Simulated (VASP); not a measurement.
# A slab model of a few sheets of CdBr2

How does a few sheets of CdBr2 behave as a surface?

Method: LDA; plane waves and PAW (Br, Cd), in VASP 6.6.1.

**1. Set-up**

The cell holds 9 atoms: 6 Br and 3 Cd. Its edges and angles: a = 3.950 Å, b = 3.950 Å, c = 30.558 Å, α = 90.0°, β = 90.0°, γ = 120.0°. It derives from CdBr2. a few sheets cut from a layered arrangement of the crystal. Vacuum lies along c.

As a file:

```
Br Cd
1.0
     3.95000    0.00000    0.00000
    -1.97500    3.42080    0.00000
     0.00000    0.00000   30.55833
Br Cd
6 3
Direct
  0.66667 0.33333 0.75457
  0.33333 0.66667 0.65274
  0.00000 0.00000 0.55091
  0.66667 0.33333 0.44909
  0.33333 0.66667 0.34726
  0.00000 0.00000 0.24543
  0.00000 0.00000 0.70365
  0.33333 0.66667 0.50000
  0.66667 0.33333 0.29635
```

**2. Relaxing the slab**

All atoms relax at the fixed cell.

Contents of INCAR:

```
SYSTEM = CdBr2
PREC = Normal
ENCUT = 300
EDIFF = 1E-05
NELM = 120
ISMEAR = 0
SIGMA = 0.05
LREAL = .FALSE.
ALGO = Fast
GGA = CA
NBANDS = 48
LORBIT = 11
LWAVE = .FALSE.
LCHARG = .FALSE.
KPAR = 4
IBRION = 2
NSW = 40
ISIF = 2
EDIFFG = -0.03
POTIM = 0.4
MAXMIX = 40
IDIPOL = 3
LDIPOL = .TRUE.
DIPOL = 0.5 0.5 0.5
```

Contents of POSCAR:

```
CdBr2
1.0
    3.9500000000      0.0000000000      0.0000000000
   -1.9750000000      3.4208003450      0.0000000000
    0.0000000000      0.0000000000     30.5583333332
Br Cd
6 3
Direct
    0.6666666670      0.3333333330      0.7545677670
    0.3333333330      0.6666666670      0.6527406600
    0.0000000000      0.0000000000      0.5509135530
    0.6666666670      0.3333333330      0.4490864470
    0.3333333330      0.6666666670      0.3472593400
    0.0000000000      0.0000000000      0.2454322330
    0.0000000000      0.0000000000      0.7036542130
    0.3333333330      0.6666666670      0.5000000000
    0.6666666670      0.3333333330      0.2963457870
```

Contents of KPOINTS:

```
Automatic mesh
0
Gamma
9 9 1
0 0 0
```

Potentials, in the order of the species: Br and Cd (LDA family, release 64).

On the command line:

```
mpirun -np 4 vasp_std
```

The log of the run:

```text
[banner, memory and clock lines left out]
running    4 mpi-ranks, on    1 nodes
 distrk:  each k-point on    1 cores,    4 groups
 distr:  one band on    1 cores,    1 groups

 POSCAR found type information on POSCAR BrCd
 POSCAR found :  2 types and       9 ions
 LDA part: xc-table for (Slater(with rela. corr.)+CA(PZ))
 , standard interpolation
 POSCAR, INCAR and KPOINTS ok, starting setup
 FFT: planning ... GRIDC
 FFT: planning ... GRID_SOFT
 FFT: planning ... GRID
 WAVECAR not read
 entering main loop
       N       E                     dE             d eps       ncg     rms          rms(c)
DAV:   1     0.486415203402E+03    0.48642E+03   -0.25535E+04  1216   0.881E+02
DAV:   2     0.205644365756E+02   -0.46585E+03   -0.45293E+03  1456   0.256E+02
DAV:   3    -0.249645109083E+02   -0.45529E+02   -0.45184E+02  1336   0.779E+01
DAV:   4    -0.259899093330E+02   -0.10254E+01   -0.10242E+01  1392   0.125E+01
DAV:   5    -0.260086581718E+02   -0.18749E-01   -0.18747E-01  1368   0.160E+00    0.136E+01
RMM:   6    -0.248220786900E+02    0.11866E+01   -0.22068E+00  1152   0.529E+00    0.110E+01
RMM:   7    -0.247685866103E+02    0.53492E-01   -0.17961E+00  1152   0.373E+00    0.124E+00
RMM:   8    -0.246787630096E+02    0.89824E-01   -0.21645E-01  1152   0.149E+00    0.616E-01
RMM:   9    -0.246786701280E+02    0.92882E-04   -0.89793E-02  1152   0.812E-01    0.329E-01
RMM:  10    -0.246772750834E+02    0.13950E-02   -0.62542E-03  1152   0.366E-01    0.137E-01
RMM:  11    -0.246775370360E+02   -0.26195E-03   -0.22038E-03  1152   0.151E-01    0.731E-02
RMM:  12    -0.246775590728E+02   -0.22037E-04   -0.25933E-04  1066   0.587E-02    0.121E-02
RMM:  13    -0.246776700388E+02   -0.11097E-03   -0.13503E-04   919   0.301E-02    0.122E-02
RMM:  14    -0.246777413545E+02   -0.71316E-04   -0.32779E-05   813   0.165E-02    0.515E-03
RMM:  15    -0.246777750165E+02   -0.33662E-04   -0.10002E-05   543   0.793E-03    0.306E-03
RMM:  16    -0.246778054967E+02   -0.30480E-04   -0.13609E-05   590   0.753E-03    0.175E-03
RMM:  17    -0.246778060676E+02   -0.57086E-06   -0.11556E-06   365   0.370E-03
   1 F= -.24677806E+02 E0= -.24677806E+02  d E =-.246778E+02
 curvature:   0.00 expect dE= 0.000E+00 dE for cont linesearch  0.000E+00
 trial: gam= 0.00000 g(F)=  0.317E-02 g(S)=  0.000E+00 ort = 0.000E+00 (trialstep = 0.100E+01)
 search vector abs. value=  0.317E-02
 bond charge predicted
       N       E                     dE             d eps       ncg     rms          rms(c)
DAV:   1    -0.246799430645E+02   -0.21376E-02   -0.17009E-01  1296   0.128E+00    0.259E-01
RMM:   2    -0.246824276050E+02   -0.24845E-02   -0.10817E-02  1152   0.328E-01    0.262E-01
RMM:   3    -0.246806688116E+02    0.17588E-02   -0.31323E-03  1152   0.169E-01    0.895E-02
RMM:   4    -0.246805965905E+02    0.72221E-04   -0.90071E-04  1054   0.842E-02    0.457E-02
RMM:   5    -0.246806272728E+02   -0.30682E-04   -0.14537E-04   967   0.428E-02    0.302E-02
RMM:   6    -0.246806308019E+02   -0.35291E-05   -0.55955E-05   898   0.259E-02
   2 F= -.24680631E+02 E0= -.24680631E+02  d E =-.282473E-02
 ZBRENT: can't locate minimum, use default step
 trial-energy change:   -0.002825  1 .order   -0.002825   -0.003172   -0.002479
 step:   4.0000(harm=  4.5743)  dis= 0.02138  next Energy=   -24.685061 (dE=-0.726E-02)
 bond charge predicted
       N       E                     dE             d eps       ncg     rms          rms(c)
DAV:   1    -0.246785097219E+02    0.21176E-02   -0.15381E+00  1184   0.385E+00    0.802E-01
RMM:   2    -0.246839284959E+02   -0.54188E-02   -0.56682E-02  1152   0.812E-01    0.178E-01
RMM:   3    -0.246845319151E+02   -0.60342E-03   -0.62701E-03  1134   0.297E-01    0.242E-02
RMM:   4    -0.246846916349E+02   -0.15972E-03   -0.16097E-03  1105   0.135E-01    0.624E-02
RMM:   5    -0.246847169319E+02   -0.25297E-04   -0.27393E-04   982   0.606E-02    0.511E-02
RMM:   6    -0.246846998295E+02    0.17102E-04   -0.75692E-05   946   0.305E-02    0.292E-02
RMM:   7    -0.246847101058E+02   -0.10276E-04   -0.30049E-05   829   0.178E-02    0.632E-03
RMM:   8    -0.246847168207E+02   -0.67149E-05   -0.67312E-06   530   0.871E-03
   3 F= -.24684717E+02 E0= -.24684717E+02  d E =-.691075E-02
 curvature:  -2.23 expect dE=-0.177E-03 dE for cont linesearch -0.712E-04
 trial: gam=-0.07530 g(F)=  0.795E-04 g(S)=  0.000E+00 ort = 0.318E-03 (trialstep = 0.160E+01)
 search vector abs. value=  0.495E-04
 reached required accuracy - stopping structural energy minimisation
```

Run time: 29 s. Hardware: 4 MPI ranks of Intel Xeon Platinum 8488C (Sapphire Rapids), shared host; peak memory 0.89 GiB.

Lines that name or quote the potential files are left out of all logs, and their timing lines are given in words.

From OUTCAR (step 2):

```text
ion  position               nearest neighbor table
   1  0.667  0.333  0.755-   7 2.76   7 2.76   7 2.76
   2  0.333  0.667  0.653-   7 2.76   7 2.76   7 2.76
   3  0.000  0.000  0.551-   8 2.76   8 2.76   8 2.76
   4  0.667  0.333  0.449-   8 2.76   8 2.76   8 2.76
   5  0.333  0.667  0.347-   9 2.76   9 2.76   9 2.76
   6  0.000  0.000  0.245-   9 2.76   9 2.76   9 2.76
   7  0.000  0.000  0.704-   2 2.76   2 2.76   2 2.76   1 2.76   1 2.76   1 2.76
   8  0.333  0.667  0.500-   3 2.76   4 2.76   4 2.76   3 2.76   3 2.76   4 2.76
   9  0.667  0.333  0.296-   5 2.76   5 2.76   5 2.76   6 2.76   6 2.76   6 2.76

  LATTYP: Found a hexagonal cell.
 ALAT       =     3.9500000000
 C/A-ratio  =     7.7362869198

 Subroutine GETGRP returns: Found 12 space group operations
 (whereof  6 operations were pure point group operations)

The static configuration has the point symmetry C_3v.
 The point group associated with its full space group is D_3d.

 Found     12 irreducible k-points:

   k-points           NKPTS =     12   k-points in BZ     NKDIM =     12   number of bands    NBANDS=     48

   dimension x,y,z NGX =    18 NGY =   18 NGZ =  140
   dimension x,y,z NGXF=    36 NGYF=   36 NGZF=  280

   ENCUT  =  300.0 eV  22.05 Ry    4.70 a.u.   5.58  5.58 43.16*2*pi/ulx,y,z

   NELECT =      78.0000    total number of electrons

 k-points in reciprocal lattice and weights: Automatic mesh
   0.00000000  0.00000000  0.00000000       0.012
   0.11111111  0.00000000  0.00000000       0.074
   0.22222222  0.00000000  0.00000000       0.074
   0.33333333  0.00000000  0.00000000       0.074
   0.44444444  0.00000000  0.00000000       0.074
   0.11111111  0.11111111  0.00000000       0.074
   0.22222222  0.11111111  0.00000000       0.148
   0.33333333  0.11111111  0.00000000       0.148
   0.44444444  0.11111111  0.00000000       0.074
   0.22222222  0.22222222  0.00000000       0.074
   0.33333333  0.22222222  0.00000000       0.148
   0.33333333  0.33333333  0.00000000       0.025

 dipolmoment           0.000000      0.000000     -0.000000 electrons x Angstroem

 average (electrostatic) potential at core
       1 -72.9657       2 -72.9588       3 -72.9603       4 -72.9603       5 -72.9588
       6 -72.9657       7 -43.4641       8 -43.4572       9 -43.4641

 E-fermi :  -2.6104

 k-point     1 :       0.0000    0.0000    0.0000
  band No.  band energies     occupation
    ...
     35      -2.9578      2.00000
     36      -2.9093      2.00000
     37      -2.9093      2.00000
     38      -2.8644      2.00000
     39      -2.8644      2.00000
     40      -0.0176      0.00000
     41       0.4268      0.00000
     42       0.9446      0.00000
     43       2.2209      0.00000
     44       2.2414      0.00000
    ...

 k-point     2 :       0.1111    0.0000    0.0000
  band No.  band energies     occupation
    ...
     35      -3.1705      2.00000
     36      -3.0685      2.00000
     37      -2.9817      2.00000
     38      -2.9219      2.00000
     39      -2.8666      2.00000
     40       0.4786      0.00000
     41       0.8027      0.00000
     42       1.1874      0.00000
     43       2.7030      0.00000
     44       2.7192      0.00000
    ...

 k-point     3 :       0.2222    0.0000    0.0000
  band No.  band energies     occupation
    ...
     35      -3.3424      2.00000
     36      -3.0420      2.00000
     37      -3.0145      2.00000
     38      -2.9610      2.00000
     39      -2.8857      2.00000
     40       1.2120      0.00000
     41       1.3012      0.00000
     42       1.3746      0.00000
     43       2.9445      0.00000
     44       3.1660      0.00000
    ...

  Total       -1.1281701     -1.1281701     -0.6602810     -0.0000000      0.0000000     -0.0000000
  in kB       -4.3775457     -4.3775457     -2.5620342     -0.0000000      0.0000000     -0.0000000
  external PRESSURE =      -3.7723752 kB  Pullay stress =       0.0000000 kB

  energy-cutoff  :      300.00
  volume of cell :      412.91
      direct lattice vectors                 reciprocal lattice vectors
     3.950000000  0.000000000  0.000000000     0.253164557  0.146164625  0.000000000
    -1.975000000  3.420800345  0.000000000     0.000000000  0.292329250  0.000000000
     0.000000000  0.000000000 30.558333333     0.000000000  0.000000000  0.032724298

 POSITION                                       TOTAL-FORCE (eV/Angst)
 -----------------------------------------------------------------------------------
      1.97500      1.14027     23.03695        -0.000000     -0.000000     -0.019423
     -0.00000      2.28053     19.96280         0.000000     -0.000000      0.006808
      0.00000      0.00000     16.81883         0.000000     -0.000000     -0.008122
      1.97500      1.14027     13.73950        -0.000000     -0.000000      0.008122
     -0.00000      2.28053     10.59553        -0.000000      0.000000     -0.006808
      0.00000      0.00000      7.52138         0.000000      0.000000      0.019423
     -0.00000      0.00000     21.50335        -0.000000      0.000000     -0.023234
     -0.00000      2.28053     15.27917         0.000000     -0.000000     -0.000000
      1.97500      1.14027      9.05498         0.000000     -0.000000      0.023234
 -----------------------------------------------------------------------------------
    total drift:                               -0.000000      0.000000      0.000001

  FREE ENERGIE OF THE ION-ELECTRON SYSTEM (eV)
  ---------------------------------------------------
  free  energy   TOTEN  =       -24.6847168207 eV

  energy  without entropy=      -24.6847168207  energy(sigma->0) =      -24.68471682

 reached required accuracy - stopping structural energy minimisation

 vacuum level on the upper side and lower side of the slab         4.415         4.415

 total charge
# of ion       s       p       d       tot
------------------------------------------
    1        1.617   3.213   0.015   4.846
    2        1.618   3.208   0.016   4.842
    3        1.618   3.208   0.016   4.842
    4        1.618   3.208   0.016   4.842
    5        1.618   3.208   0.016   4.842
    6        1.617   3.213   0.015   4.846
    7        0.377   0.266   9.565  10.208
    8        0.378   0.265   9.564  10.207
    9        0.377   0.266   9.565  10.208
--------------------------------------------------
tot         10.839  20.056  28.788  59.683

[... 3 further parts left out ...]
```

CONTCAR:

```
CdBr2
   1.00000000000000
     3.9500000000000002    0.0000000000000000    0.0000000000000000
    -1.9750000000000001    3.4208003450000000    0.0000000000000000
     0.0000000000000000    0.0000000000000000   30.5583333332000002
  Br              Cd
     6     3
Direct
     0.6666666670000012    0.3333333329999988    0.7538681227759746
     0.3333333329999988    0.6666666670000012    0.6532685700507440
     0.0000000000000000    0.0000000000000000    0.5503845603753451
     0.6666666670000012    0.3333333329999988    0.4496154396246548
     0.3333333329999988    0.6666666670000012    0.3467314299492560
     0.0000000000000000    0.0000000000000000    0.2461318772240254
     0.0000000000000000    0.0000000000000000    0.7036820795789419
     0.3333333329999988    0.6666666670000012    0.5000000000000000
     0.6666666670000012    0.3333333329999988    0.2963179204210580
```

The gap is read on the k-mesh alone, so it is an upper bound where the band edges lie off the mesh. The run keeps the 12 symmetry operations of its start, so it cannot find a distortion of lower symmetry.

The steps of the relaxation:

| step | energy less that of the first step (eV) | largest force (eV/Å) |
| --- | --- | --- |
| 1 | 0.0000 | 0.1385 |
| 2 | -0.0028 | 0.1124 |
| 3 | -0.0069 | 0.0232 |

The atoms that moved most (Å):

| atom | dx | dy | dz | length |
| --- | --- | --- | --- | --- |
| Br1 | 0.000 | 0.000 | -0.021 | 0.021 |
| Br6 | 0.000 | 0.000 | 0.021 | 0.021 |
| Br4 | 0.000 | 0.000 | 0.016 | 0.016 |
| Br3 | 0.000 | 0.000 | -0.016 | 0.016 |
| Br2 | 0.000 | 0.000 | 0.016 | 0.016 |
| Br5 | 0.000 | 0.000 | -0.016 | 0.016 |

Final coordinates:

```cif
data_structure
_symmetry_space_group_name_H-M 'P 1'
_symmetry_Int_Tables_number 1
_cell_length_a 3.9500
_cell_length_b 3.9500
_cell_length_c 30.5583
_cell_angle_alpha 90.000
_cell_angle_beta 90.000
_cell_angle_gamma 120.000
_cell_volume 412.91
loop_
_atom_site_label
_atom_site_type_symbol
_atom_site_fract_x
_atom_site_fract_y
_atom_site_fract_z
_atom_site_occupancy
Br1 Br 0.66667 0.33333 0.75387 1
Br2 Br 0.33333 0.66667 0.65327 1
Br3 Br 0.00000 0.00000 0.55038 1
Br4 Br 0.66667 0.33333 0.44962 1
Br5 Br 0.33333 0.66667 0.34673 1
Br6 Br 0.00000 0.00000 0.24613 1
Cd7 Cd 0.00000 0.00000 0.70368 1
Cd8 Cd 0.33333 0.66667 0.50000 1
Cd9 Cd 0.66667 0.33333 0.29632 1
```

Numbers from this step:

| Property | Result |
| --- | --- |
| electronic cycles | 31 |
| electrons | 78 |
| free energy (TOTEN) | -24.68 eV |
| Fermi energy | -2.610 eV |
| metallic | no |
| dipole moment | 0, 0, 0 e·Å |
| gap on the k-mesh | 2.847 eV |
| least direct gap on the k-mesh | 2.847 eV |

The run ended after 3 ionic steps, 0.007 eV below its first step, once the forces on the free atoms met EDIFFG = -0.03.

(Part 1 of 3 ends here.)

[Lines on the potential files, build, host, timing and source positions are cut from VASP's logs without a mark.]

[Logs are printed without paths, hosts, clocks, repeated set-up lines and the standing remarks that a program may print on its own settings, such as how far it seeks lower states.]

[Hosts, paths, dates, database ids (printed as entryN), source tags and the programs' standing remarks are cut or masked in the printed files.]

[Runs that stopped without an error message from VASP are left out.]

[In band tables of VASP the shares of atoms and orbitals are scaled to a sum of 1 inside the atoms' spheres.]
